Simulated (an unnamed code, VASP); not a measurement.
# Cross-check of MoSe2 between VASP and the unnamed code, part 2 of 3

Aim: how closely do two programs agree when they are given the same cell, functional and k mesh? The cell is taken from a series of runs on this material, whose earlier steps may have relaxed, scaled, displaced or heated it; both programs get it as it stands.

VASP 6.6.1 and the unnamed code.

So far: The structure; VASP: zone-centre phonons, LDA.

## 2. VASP: zone-centre phonons, LDA (continued)

Level of this step: LDA, no spin polarisation; plane waves and PAW (Se, Mo_sv) (VASP).

OUTCAR, selected parts (step 2):

```text
ion  position               nearest neighbor table
   1  0.333  0.667  0.622-   6 2.51   6 2.51   6 2.51
   2  0.667  0.333  0.122-   5 2.51   5 2.51   5 2.51
   3  0.333  0.667  0.878-   6 2.51   6 2.51   6 2.51
   4  0.667  0.333  0.378-   5 2.51   5 2.51   5 2.51
   5  0.333  0.667  0.250-   2 2.51   4 2.51   2 2.51   4 2.51   2 2.51   4 2.51
   6  0.667  0.333  0.750-   1 2.51   3 2.51   1 2.51   3 2.51   1 2.51   3 2.51

  LATTYP: Found a hexagonal cell.
 ALAT       =     3.2558334823
 C/A-ratio  =     3.9731210392

 Subroutine GETGRP returns: Found 24 space group operations
 (whereof 12 operations were pure point group operations)

The static configuration has the point symmetry D_3d.
 The point group associated with its full space group is D_6h.

 Found     38 irreducible k-points:

   k-points           NKPTS =     38   k-points in BZ     NKDIM =     38   number of bands    NBANDS=     32

   dimension x,y,z NGX =    24 NGY =   24 NGZ =   96
   dimension x,y,z NGXF=    48 NGYF=   48 NGZF=  192

   ENCUT  =  500.0 eV  36.75 Ry    6.06 a.u.   5.94  5.94 23.58*2*pi/ulx,y,z

   NELECT =      52.0000    total number of electrons

 k-points in reciprocal lattice and weights: Automatic mesh
   0.00000000  0.00000000  0.00000000       0.002
   0.08333333 -0.00000000  0.00000000       0.014
   0.16666667  0.00000000  0.00000000       0.014
   0.25000000  0.00000000  0.00000000       0.014
   0.33333333  0.00000000  0.00000000       0.014
   0.41666667  0.00000000  0.00000000       0.014
   0.50000000  0.00000000  0.00000000       0.007
   0.08333333  0.08333333  0.00000000       0.014
   0.16666667  0.08333333  0.00000000       0.028
[...]
0.33333333  0.25000000  0.33333333       0.056
   0.33333333  0.33333333  0.33333333       0.009

 average (electrostatic) potential at core
       1 -57.8941       2 -57.8941       3 -57.8941       4 -57.8941       5 -75.2214
       6 -75.2214

  Total       -0.1516333     -0.1516333     -0.0223202      0.0000000     -0.0000000      0.0000000
[...]
2     0.00000    -1.88151     0.00000
    3    -0.00000     0.00000    -1.08210

 Eigenvectors and eigenvalues of the dynamical matrix
 ----------------------------------------------------

   1 f  =   10.722575 THz    67.371924 2PiTHz  357.666596 cm-1    44.344986 meV
             X         Y         Z           dx          dy          dz
     -0.000000  1.879756  8.045769     0.000000    0.000000   -0.307571
      1.627917  0.939878  1.577859     0.000000    0.000000    0.307571
     -0.000000  1.879756 11.357962     0.000000    0.000000   -0.307571
      1.627917  0.939878  4.890051     0.000000    0.000000    0.307571
     -0.000000  1.879756  3.233955     0.000000    0.000000   -0.557495
      1.627917  0.939878  9.701865    -0.000000   -0.000000    0.557495

   2 f  =   10.629319 THz    66.785978 2PiTHz  354.555901 cm-1    43.959309 meV
             X         Y         Z           dx          dy          dz
     -0.000000  1.879756  8.045769     0.000000   -0.000000    0.307348
      1.627917  0.939878  1.577859     0.000000   -0.000000    0.307348
     -0.000000  1.879756 11.357962     0.000000   -0.000000    0.307348
      1.627917  0.939878  4.890051     0.000000   -0.000000    0.307348
     -0.000000  1.879756  3.233955     0.000000   -0.000000   -0.557741
      1.627917  0.939878  9.701865    -0.000000    0.000000   -0.557741

   3 f  =    8.681462 THz    54.547234 2PiTHz  289.582401 cm-1    35.903626 meV
             X         Y         Z           dx          dy          dz
     -0.000000  1.879756  8.045769    -0.139644    0.273719   -0.000000
      1.627917  0.939878  1.577859    -0.139644    0.273719    0.000000
     -0.000000  1.879756 11.357962    -0.139644    0.273719    0.000000
      1.627917  0.939878  4.890051    -0.139644    0.273719   -0.000000
     -0.000000  1.879756  3.233955     0.253496   -0.496885   -0.000000
      1.627917  0.939878  9.701865     0.253496   -0.496885   -0.000000

   4 f  =    8.681462 THz    54.547234 2PiTHz  289.582401 cm-1    35.903626 meV
             X         Y         Z           dx          dy          dz
     -0.000000  1.879756  8.045769     0.273719    0.139644    0.000000
      1.627917  0.939878  1.577859     0.273719    0.139644   -0.000000
     -0.000000  1.879756 11.357962     0.273719    0.139644   -0.000000
      1.627917  0.939878  4.890051     0.273719    0.139644   -0.000000
     -0.000000  1.879756  3.233955    -0.496885   -0.253496    0.000000
      1.627917  0.939878  9.701865    -0.496885   -0.253496   -0.000000

   5 f  =    8.676555 THz    54.516406 2PiTHz  289.418736 cm-1    35.883334 meV
             X         Y         Z           dx          dy          dz
     -0.000000  1.879756  8.045769    -0.139338    0.273117    0.000000
      1.627917  0.939878  1.577859     0.139338   -0.273117   -0.000000
     -0.000000  1.879756 11.357962    -0.139338    0.273117   -0.000000
      1.627917  0.939878  4.890051     0.139338   -0.273117    0.000000
     -0.000000  1.879756  3.233955    -0.253836    0.497545   -0.000000
      1.627917  0.939878  9.701865     0.253836   -0.497545   -0.000000

   6 f  =    8.676555 THz    54.516406 2PiTHz  289.418736 cm-1    35.883334 meV
             X         Y         Z           dx          dy          dz
     -0.000000  1.879756  8.045769    -0.273117   -0.139338   -0.000000
      1.627917  0.939878  1.577859     0.273117    0.139338    0.000000
     -0.000000  1.879756 11.357962    -0.273117   -0.139338    0.000000
      1.627917  0.939878  4.890051     0.273117    0.139338    0.000000
     -0.000000  1.879756  3.233955    -0.497545   -0.253836   -0.000000
      1.627917  0.939878  9.701865     0.497545    0.253836    0.000000

   7 f  =    7.367270 THz    46.289924 2PiTHz  245.745681 cm-1    30.468567 meV
             X         Y         Z           dx          dy          dz
     -0.000000  1.879756  8.045769    -0.000000   -0.000000    0.500000
      1.627917  0.939878  1.577859     0.000000    0.000000    0.500000
     -0.000000  1.879756 11.357962    -0.000000   -0.000000   -0.500000
      1.627917  0.939878  4.890051    -0.000000   -0.000000   -0.500000
     -0.000000  1.879756  3.233955    -0.000000   -0.000000   -0.000000
      1.627917  0.939878  9.701865     0.000000    0.000000    0.000000

   8 f  =    7.329981 THz    46.055626 2PiTHz  244.501834 cm-1    30.314350 meV
             X         Y         Z           dx          dy          dz
     -0.000000  1.879756  8.045769    -0.000000    0.000000   -0.500000
      1.627917  0.939878  1.577859     0.000000   -0.000000    0.500000
     -0.000000  1.879756 11.357962    -0.000000    0.000000    0.500000
      1.627917  0.939878  4.890051     0.000000   -0.000000   -0.500000
     -0.000000  1.879756  3.233955    -0.000000    0.000000   -0.000000
      1.627917  0.939878  9.701865     0.000000   -0.000000   -0.000000

   9 f  =    5.119891 THz    32.169227 2PiTHz  170.781195 cm-1    21.174160 meV
             X         Y         Z           dx          dy          dz
     -0.000000  1.879756  8.045769    -0.227225    0.445386   -0.000000
      1.627917  0.939878  1.577859    -0.227225    0.445386   -0.000000
     -0.000000  1.879756 11.357962     0.227225   -0.445386    0.000000
      1.627917  0.939878  4.890051     0.227225   -0.445386   -0.000000
     -0.000000  1.879756  3.233955    -0.000000    0.000000   -0.000000
      1.627917  0.939878  9.701865     0.000000   -0.000000   -0.000000

  10 f  =    5.119891 THz    32.169227 2PiTHz  170.781195 cm-1    21.174160 meV
             X         Y         Z           dx          dy          dz
     -0.000000  1.879756  8.045769    -0.445386   -0.227225    0.000000
      1.627917  0.939878  1.577859    -0.445386   -0.227225    0.000000
     -0.000000  1.879756 11.357962     0.445386    0.227225   -0.000000
      1.627917  0.939878  4.890051     0.445386    0.227225   -0.000000
     -0.000000  1.879756  3.233955    -0.000000   -0.000000    0.000000
      1.627917  0.939878  9.701865    -0.000000    0.000000    0.000000

  11 f  =    5.080185 THz    31.919747 2PiTHz  169.456746 cm-1    21.009949 meV
             X         Y         Z           dx          dy          dz
     -0.000000  1.879756  8.045769     0.227227   -0.445385    0.000000
      1.627917  0.939878  1.577859    -0.227227    0.445385   -0.000000
     -0.000000  1.879756 11.357962    -0.227227    0.445385   -0.000000
      1.627917  0.939878  4.890051     0.227227   -0.445385    0.000000
     -0.000000  1.879756  3.233955    -0.000000   -0.000000    0.000000
      1.627917  0.939878  9.701865     0.000000    0.000000   -0.000000

  12 f  =    5.080185 THz    31.919747 2PiTHz  169.456746 cm-1    21.009949 meV
             X         Y         Z           dx          dy          dz
     -0.000000  1.879756  8.045769     0.445385    0.227227    0.000000
      1.627917  0.939878  1.577859    -0.445385   -0.227227    0.000000
     -0.000000  1.879756 11.357962    -0.445385   -0.227227   -0.000000
      1.627917  0.939878  4.890051     0.445385    0.227227   -0.000000
     -0.000000  1.879756  3.233955    -0.000000   -0.000000   -0.000000
      1.627917  0.939878  9.701865     0.000000    0.000000    0.000000

  13 f  =    1.117202 THz     7.019589 2PiTHz   37.265855 cm-1     4.620375 meV
             X         Y         Z           dx          dy          dz
     -0.000000  1.879756  8.045769     0.000000    0.000000    0.394209
      1.627917  0.939878  1.577859    -0.000000   -0.000000   -0.394209
     -0.000000  1.879756 11.357962     0.000000    0.000000    0.394209
      1.627917  0.939878  4.890051    -0.000000   -0.000000   -0.394209
     -0.000000  1.879756  3.233955    -0.000000   -0.000000   -0.434970
      1.627917  0.939878  9.701865     0.000000    0.000000    0.434970
    [... 43 further lines ...]
     -0.000000  1.879756  3.233955    -0.042479    0.432482   -0.000000
      1.627917  0.939878  9.701865    -0.042479    0.432482   -0.000000

 MACROSCOPIC STATIC DIELECTRIC TENSOR IONIC CONTRIBUTION
 ------------------------------------------------------
           0.586159    -0.000000     0.000000
          -0.000000     0.586159    -0.000000
           0.000000    -0.000000     0.129337
 ------------------------------------------------------

 ELASTIC MODULI CONTR FROM IONIC RELAXATION (kBar)
 Direction    XX          YY          ZZ          XY          YZ          ZX
 --------------------------------------------------------------------------------
 XX        -399.9562   -238.2506   -865.0681      0.0000      0.0000      0.0000
 YY        -238.2506   -399.9562   -865.0681      0.0000     -0.0000      0.0000
 ZZ        -865.0681   -865.0681  -2345.1424      0.0000     -0.0000      0.0000
 XY           0.0000      0.0000      0.0000    -80.8528      0.0000     -0.0000
 YZ           0.0000      0.0000     -0.0000      0.0000  -1200.9780      0.0000
 ZX           0.0000     -0.0000      0.0000     -0.0000      0.0000  -1000.2152
 --------------------------------------------------------------------------------

 PIEZOELECTRIC TENSOR IONIC CONTR  for field in x, y, z        (C/m^2)
          XX          YY          ZZ          XY          YZ          ZX
  --------------------------------------------------------------------------------
  x    -0.00000     0.00000    -0.00000    -0.00000    -0.00000     0.00000
  y    -0.00000    -0.00000     0.00000    -0.00000     0.00000    -0.00000
  z    -0.00000    -0.00000    -0.00000     0.00000    -0.00000     0.00000
```

This run has no spin polarisation, so a moment on Mo, if there is one, isn't seen. The gap is read on the k-mesh alone, so it is an upper bound where the band edges lie off the mesh. Energies printed during the response cycles are not total energies of the cell. The dielectric response converges more slowly with the mesh than energies do, so tensor and charges may still move on a finer one.

[end of part 2 of 3]

[Lines on the potential files, build, host, timing and source positions are cut from VASP's logs without a mark.]

[Logs are printed without paths, hosts, clocks, repeated set-up lines and the standing remarks that a program may print on its own settings, such as how far it seeks lower states.]

[Hosts, paths, dates, database ids (printed as entryN), source tags and the programs' standing remarks are cut or masked in the printed files.]

[VASP runs that did not converge can be left out without a line of their own.]
